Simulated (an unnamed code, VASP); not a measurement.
# CdCu2GeSe4: VASP beside the unnamed code, part 2 of 2

Wanted: the spread between two codes on one cell, functional and k mesh. The cell is taken from a series of runs on this material, whose earlier steps may have relaxed, scaled, displaced or heated it; both programs get it as it stands.

VASP 6.6.1 and the unnamed code.

So far: The structure; VASP: relaxation of cell and atoms, PBEsol.

### 3. The unnamed code: relaxation of cell and atoms, PBEsol

Level of this step: the unnamed code beside VASP: Kohn-Sham DFT, plane waves, PBEsol (unnamed code).

The unnamed code runs on its default PAW (the set named soft_2) files.

The same cell, functional, mesh and smearing now go to the unnamed code, which takes its cutoff from its data sets.

File input.yaml:

```yaml
crystal:
  lattice:
    - [-2.8741, 2.8741, 5.52665]
    - [2.8741, -2.8741, 5.52665]
    - [2.8741, 2.8741, -5.52665]
  atoms:
    - { symbol: Cd, position: [0.0, 0.0, 0.0] }
    - { symbol: Cu, position: [0.25, 0.75, 0.5] }
    - { symbol: Cu, position: [0.75, 0.25, 0.5] }
    - { symbol: Ge, position: [0.5, 0.5, 0.0] }
    - { symbol: Se, position: [0.4042, 0.4042, 0.541] }
    - { symbol: Se, position: [0.5958, 0.1368, 0.0] }
    - { symbol: Se, position: [0.8632, 0.8632, 0.459] }
    - { symbol: Se, position: [0.1368, 0.5958, 0.0] }
kpoints:
  mp_grid: { grid: [8, 8, 8] }
hamiltonian:
  xc: pbesol
scf:
  occupations: { method: gaussian, width: 0.1 }
output:
  forces: true
  stress: true
  eigenvalues: true
relax:
  adjacent_minimum: "off"
  f_tol: 0.005
  max_steps: 60
  cell: { stress_tol: 0.03 }
```

The run is started by

```
$ dft run input.yaml --threads 4 --pin off --max-ram 16384MiB --backend cpu --events-out ev --progress --plain --runs-dir out
```

Numbers of over 12 decimals in the logs are rounded to 6 here.

The log of the run:

```text
Engine: dft, aarch64-unknown-linux-gnu
Pseudopotentials: kind: paw
Pseudopotential: Cd, paw, valence charge 20, recommended cutoff 420 eV (normal), Cd.paw
Pseudopotential: Cu, paw, valence charge 19, recommended cutoff 420 eV (normal), Cu.paw
Pseudopotential: Ge, paw, valence charge 14, recommended cutoff 420 eV (normal), Ge.paw
Pseudopotential: Se, paw, valence charge 16, recommended cutoff 420 eV (normal), Se.paw
Functional definition: PBEsol
  exchange = pbesol_x
  correlation = pbesol_c
Crystal: 8 atoms, lattice volume = 182.610 Å³
Basis set: ecut = 420 eV, 3635 PW (Γ), exchange–correlation on 96×96×96 points (8 copies of the dense FFT grid, shifted against one another)
Bands: 82, of which v1, the nominal top of the filled ones, is band 68 counted from 1 (67 counted from 0)
Symmetry: 8 space group operations
Space group: I-42m (ITA 121), of the structure as read, at distance tolerance 5.7e-5 Å
k-points: 59 of 512 (time reversal used)
Non-local potential: Cd, projectors of the file, l = 0: 3, l = 1: 2, l = 2: 2, l = 3: 1
Non-local potential: Cu, projectors of the file, l = 0: 3, l = 1: 2, l = 2: 3, l = 3: 1
Non-local potential: Ge, projectors of the file, l = 0: 2, l = 1: 2, l = 2: 3, l = 3: 1
Non-local potential: Se, projectors of the file, l = 0: 2, l = 1: 2, l = 2: 3, l = 3: 1
PAW form: soft (Blöchl's): semilocal exchange-correlation on the pseudo side does not see the compensation charge
PAW frozen core: Cd, regenerated for the run's functional, and the local potential with it (the file was generated under x = pbe(κ = 0.804, μ = 0.219515), c = pbe(β = 0.066725))
PAW frozen core: Cu, regenerated for the run's functional, and the local potential with it (the file was generated under x = pbe(κ = 0.804, μ = 0.219515), c = pbe(β = 0.066725))
PAW frozen core: Ge, regenerated for the run's functional, and the local potential with it (the file was generated under x = pbe(κ = 0.804, μ = 0.219515), c = pbe(β = 0.066725))
PAW frozen core: Se, regenerated for the run's functional, and the local potential with it (the file was generated under x = pbe(κ = 0.804, μ = 0.219515), c = pbe(β = 0.066725))
PAW one-centre angular grid: Cd, 590 points (default); XC on 64 Gauss nodes
PAW one-centre angular grid: Cu, 590 points (default); XC on 64 Gauss nodes
PAW one-centre angular grid: Ge, 590 points (default); XC on 64 Gauss nodes
PAW one-centre angular grid: Se, 590 points (default); XC on 64 Gauss nodes
Initial density: superposition of atomic densities (neutral atoms: chi_scale 0, normalization atom), corrected by the library's trained network
Initial wavefunctions: pseudopotential atomic-orbital guess
Functional: x = pbesol(κ = 0.804, μ = 0.123457), c = pbesol(β = 0.046)
SCF iter   1: F=—  HF=-47314.419590 eV  |F-HF|=—  |Δ(HF+E_count)|=         —  Δρ=7.35e-3  dr2=6.39e-2  ethr=1.77e-3  ⟨swp⟩=5.3  Hψ=16694  notcnv=0  defer=128
preconditioner: auto → Resta (q_TF=auto, 2.598 Å⁻¹)  ε∞=5.7  [insulator: Δε(μ)=0.395 eV  Ē_g=9.945 eV  σ=0.100 eV  W_gap=0.82  n_scr=60 (ndim 8)  ℏωp=21.6 eV  f_vac=0.143  D(μ)=0.11/eV (n_scr^D=0)  ε∞_Penn≈5.7]
SCF iter   2: F=—  HF=-47314.418937 eV  |F-HF|=—  |Δ(HF+E_count)|=   6.52e-4  Δρ=6.80e-3  dr2=6.00e-2  ethr=4.70e-5  ⟨swp⟩=2.0  Hψ=9939  notcnv=0  defer=461
SCF iter   3: F=—  HF=-47314.406011 eV  |F-HF|=—  |Δ(HF+E_count)|=   1.29e-2  Δρ=1.96e-3  dr2=5.40e-3  ethr=4.41e-5  ⟨swp⟩=2.0  Hψ=8431  notcnv=0  defer=461
SCF iter   4: F=—  HF=-47314.405136 eV  |F-HF|=—  |Δ(HF+E_count)|=   8.76e-4  Δρ=4.64e-4  dr2=5.67e-4  ethr=3.97e-6  ⟨swp⟩=2.0  Hψ=5256  notcnv=0  defer=452
SCF iter   5: F=—  HF=-47314.405163 eV  |F-HF|=—  |Δ(HF+E_count)|=   2.72e-5  Δρ=1.75e-4  dr2=5.64e-5  ethr=4.17e-7  ⟨swp⟩=2.0  Hψ=6167  notcnv=0  defer=452
SCF iter   6: F=—  HF=-47314.405207 eV  |F-HF|=—  |Δ(HF+E_count)|=   4.38e-5  Δρ=5.25e-5  dr2=6.01e-6  ethr=4.14e-8  ⟨swp⟩=2.0  Hψ=6472  notcnv=0  defer=452
SCF iter   7: F=—  HF=-47314.405208 eV  |F-HF|=—  |Δ(HF+E_count)|=   1.65e-6  Δρ=2.69e-5  dr2=1.20e-6  ethr=4.42e-9  ⟨swp⟩=2.0  Hψ=7829  notcnv=0  defer=452
SCF iter   8: F=—  HF=-47314.405209 eV  |F-HF|=—  |Δ(HF+E_count)|=   6.72e-7  Δρ=9.66e-6  dr2=1.78e-7  ethr=8.81e-10  ⟨swp⟩=2.0  Hψ=7651  notcnv=0  defer=452
SCF iter   9: F=-47314.405209 eV  HF=-47314.405209 eV  |F-HF|=1.08e-9  |Δ(HF+E_count)|=   2.74e-8  Δρ=2.85e-6  dr2=1.12e-8  ethr=7.35e-11  ⟨swp⟩=9.4  Hψ=22077  notcnv=0
SCF 1 converged in 9 iterations: F = -47314.405209 eV  dr2 = 1.12e-8
  greatest PAW one-centre occupation: 1.000 electrons in one spin orbital (limit 2), on the Cd atom at site 0 (counted from 0), in its partial waves of l = 0
[...]
SCF 4 converged in 6 iterations: F = -47314.449730 eV  dr2 = 3.59e-9
relax step   4: F+E_penalty+E_count = -47314.44973039 eV  Δ(F+E_penalty+E_count) = -2.696e-5 eV  max|allowed force component| = 1.960e-3 eV/Å  Δτ_max = 0.0014 Å  P = +0.007 GPa  Ω = 180.968 Å³  energy of the carried Pulay correction = +3.522e-4 eV  (6 SCF iters, dr2 threshold 4.42e-9 eV, accepted)
Initial wavefunctions: pseudopotential atomic-orbital guess (no wavefunctions were taken with the density)
iter 1 solved again at ethr=1.89e-7 eV; its pass at ethr=3.10e-3 eV (dr2=2.57e-4 eV) is discarded
SCF iter   1: F=—  HF=-47314.449395 eV  |F-HF|=—  |Δ(HF+E_count)|=         —  Δρ=1.33e-5  dr2=4.75e-8  ethr=1.89e-7  ⟨swp⟩=3.0  Hψ=27899  notcnv=0
eigensolver tolerance schedule: the retry pair's looser diagonalisation over-reported the residual by 5400.12 of it (diagonalisation noise at 0.49 of the residual, at the tolerance the schedule requests for it); recorded, not acted on — ethr = c·dr2/N_el stays at c = 1.0e-1
preconditioner: auto → Resta (q_TF=auto, 2.601 Å⁻¹)  ε∞=5.7  [insulator: Δε(μ)=0.266 eV  Ē_g=10.042 eV  σ=0.100 eV  W_gap=0.79  n_scr=60 (ndim 8)  ℏωp=21.7 eV  f_vac=0.132  D(μ)=0.10/eV (n_scr^D=0)  ε∞_Penn≈5.7]
SCF iter   2: F=—  HF=-47314.449382 eV  |F-HF|=—  |Δ(HF+E_count)|=   1.25e-5  Δρ=1.26e-5  dr2=1.84e-7  ethr=3.49e-11  ⟨swp⟩=3.1  Hψ=12501  notcnv=0
SCF iter   3: F=—  HF=-47314.449382 eV  |F-HF|=—  |Δ(HF+E_count)|=   2.10e-9  Δρ=8.60e-6  dr2=5.85e-8  ethr=3.49e-11  ⟨swp⟩=2.0  Hψ=8851  notcnv=0
SCF iter   4: F=—  HF=-47314.449382 eV  |F-HF|=—  |Δ(HF+E_count)|=   1.47e-8  Δρ=1.42e-6  dr2=1.96e-9  ethr=3.49e-11  ⟨swp⟩=2.0  Hψ=8851  notcnv=0
SCF iter   5: F=—  HF=-47314.449382 eV  |F-HF|=—  |Δ(HF+E_count)|=  1.53e-10  Δρ=5.28e-7  dr2=2.84e-10  ethr=1.44e-12  ⟨swp⟩=2.0  Hψ=8143  notcnv=0
SCF iter   6: F=—  HF=-47314.449382 eV  |F-HF|=—  |Δ(HF+E_count)|=  2.91e-11  Δρ=4.11e-7  dr2=2.31e-10  ethr=1.00e-12  ⟨swp⟩=1.0  Hψ=4838  notcnv=0
SCF iter   7: F=-47314.449382 eV  HF=-47314.449382 eV  |F-HF|=0.00e0  |Δ(HF+E_count)|=  2.91e-11  Δρ=8.99e-8  dr2=1.43e-11  ethr=1.00e-12  ⟨swp⟩=5.0  Hψ=24244  notcnv=0
SCF 5 converged in 7 iterations: F = -47314.449382 eV  dr2 = 1.43e-11
relax step   5: F+E_penalty+E_count = -47314.44938235 eV  Δ(F+E_penalty+E_count) = +3.480e-4 eV  max|allowed force component| = 1.986e-3 eV/Å  Δτ_max = 0.0000 Å  P = +0.007 GPa  Ω = 180.968 Å³  stress off target by 8.60e-3 GPa  SCF on the basis re-selected at this cell (its energy is not comparable with the rows above)  (7 SCF iters)
basis re-selected at this cell: Δ(F+E_penalty+E_count) = +3.480e-4 eV, ΔP = +0.001 GPa vs the last step (what re-selecting the basis moved, of the pressure what is left beyond the Pulay correction that the steps carried, after the strain that the cell walked since its last selection, with what the two solves' SCF thresholds leave and, on support functions, any second-order correction that the steps lacked; it is no m [...]
SCF converged after 7 iterations
Free energy (F): -47314.449382 eV
Harris-Foulkes:  -47314.449382 eV  (|F-HF|=0.00e0)
Internal energy: -47314.448861 eV  (E = F + TS)
E sigma→0 (E₀):  -47314.449122 eV
Entropy (-TS):   -0.000522 eV (-0.065 meV/atom)
Fermi energy:    9.147553 eV
--- Per-component energies (eV) ---
  E_band       = -3136.019495
  E_kinetic    = 1691.454534
  E_local      = -26883.832176  (includes V_loc(G=0)·N_el)
  E_nonlocal   = -1113.767094
  E_hartree    = 12490.796577
  E_xc         = -839.356025
  E_vxc        = -905.838043  (∫ρ·V_xc dr)
  E_paw        = -16730.998949  (= ΣΔE_a)
  E_vpaw       = -905.628818  (= ΣTr[D̂ρ^β])
  E_aug_tail   = -0.001490  (compensation charges beyond the density's cutoff)
  E_ewald      = -15934.450340
  E_core_change = 5.706102  (= ΣΔE_core)
  E_smearing   = -0.000522  (= −TS)
  E_closure    = -0.000000  (closes the sum)
  Σ components = -47314.449382   (vs F -47314.449382, Δ=0.00e0)
--- Forces (eV/Å), atoms counted from 1 ---
  atom   1  Cd     0.00000000     0.00000000     0.00000000
  atom   2  Cu     0.00000000     0.00000000    -0.00000000
  atom   3  Cu     0.00000000    -0.00000000    -0.00000000
  atom   4  Ge     0.00000000     0.00000000     0.00000000
  atom   5  Se     0.00163728     0.00163728     0.00198564
  atom   6  Se     0.00163728    -0.00163728    -0.00198564
  atom   7  Se    -0.00163728    -0.00163728     0.00198564
  atom   8  Se    -0.00163728     0.00163728    -0.00198564
  max |Σ_I F_I| component: 6.07e-17 eV/Å
--- Stress (GPa, compression-positive) ---
        0.008599       0.000000       0.000000
       -0.000000       0.008599      -0.000000
       -0.000000      -0.000000       0.004563
  P = ⅓ Tr σ = 0.0073 GPa (0.073 kbar)
--- Band table (eV; the first three rows and the last of 59) ---
  k-point 0: bands = [... 64 lower, 7.3276, 8.8600, 9.0735, 9.0735, 9.0900, 10.7832, 11.8967, 11.9992, ... 10 higher]
  k-point 1: bands = [... 64 lower, 7.5605, 8.1760, 8.8164, 9.0239, 9.7349, 11.1135, 11.6804, 12.3622, ... 10 higher]
  k-point 2: bands = [... 64 lower, 7.6069, 8.0884, 8.2105, 8.8706, 10.0862, 11.3472, 11.9264, 12.1894, ... 10 higher]
  k-point 58: bands = [... 64 lower, 7.5420, 7.7287, 8.2974, 8.2974, 10.2802, 10.9784, 10.9784, 11.2499, ... 10 higher]
--- Relaxed structure (4 steps of the walk, 4 accepted, 1 SCFs on fresh bases) ---
  F+E_penalty+E_count = -47314.44938235 eV   max|allowed force component| = 1.986e-3 eV/Å   (the final SCF, on the basis selected at the relaxed cell)
  cell:  # Å, volume = 180.9681 Å³
    - [-2.865102, 2.865102, 5.511398]
    - [2.865102, -2.865102, 5.511398]
    - [2.865102, 2.865102, -5.511398]
  atoms:
    - { symbol: Cd, position: [0, 0, 0] }
    - { symbol: Cu, position: [0.25, 0.750000, 0.500000] }
    - { symbol: Cu, position: [0.750000, 0.25, 0.500000] }
    - { symbol: Ge, position: [0.500000, 0.500000, 0] }
    - { symbol: Se, position: [0.404209, 0.404209, 0.534392] }
    - { symbol: Se, position: [0.595791, 0.130184, 0.0] }
    - { symbol: Se, position: [0.869816, 0.869816, 0.465608] }
    - { symbol: Se, position: [0.130184, 0.595791, 0.0] }
```

Wall time 2.5 min (4 threads of Arm Neoverse V1, shared host); peak memory 1.1 GiB.

In the SCF lines HF is the Harris–Foulkes energy and dr2 the Hartree energy of the density residual, in eV; the loop may stop once dr2 is under the threshold and the program's other checks hold. Hψ counts applications of the Hamiltonian.

### 4. Differences

Known differences besides the potentials themselves: the data sets hold 136 valence electrons in the unnamed code (on its default PAW (the set named soft_2) files) and 72 in VASP; the cutoff is 420 eV in the unnamed code and 600 eV in VASP; the unnamed code makes its cores anew for this functional, VASP keeps those of its PBE data sets; the unnamed code adds a Pulay correction to the stress that steers its cell, VASP none. Total energies have different zeros and are not compared.

Both answers:

```csv
quantity,unnamed code,VASP,difference
volume (Å³),180.97,181.71,-0.41 %
"edge a after relaxation, in the typed setting (Å)",6.841,6.848,-0.11 %
```

### 5. Outcome

```
difference in volume (relaxation of cell and atoms, PBEsol) : -0.41 %
```

The difference in volume is -0.41 % (relaxation of cell and atoms, PBEsol), within the 1.2 % picked in this series as the mark of a large difference, as far as the stopping tolerances let one tell. The data sets hold unlike numbers of valence electrons (136 in the unnamed code and 72 in VASP), so part of the differences may come from the potentials. Such differences can come from data sets, numerical settings and the points named under the comparisons, not from the functional's error against experiment.

[Lines on the potential files, build, host, timing and source positions are cut from VASP's logs without a mark.]

[Logs are printed without paths, hosts, clocks, repeated set-up lines and the standing remarks that a program may print on its own settings, such as how far it seeks lower states.]

[Hosts, paths, dates, database ids (printed as entryN), source tags and the programs' standing remarks are cut or masked in the printed files.]

[VASP runs that did not converge can be left out without a line of their own.]
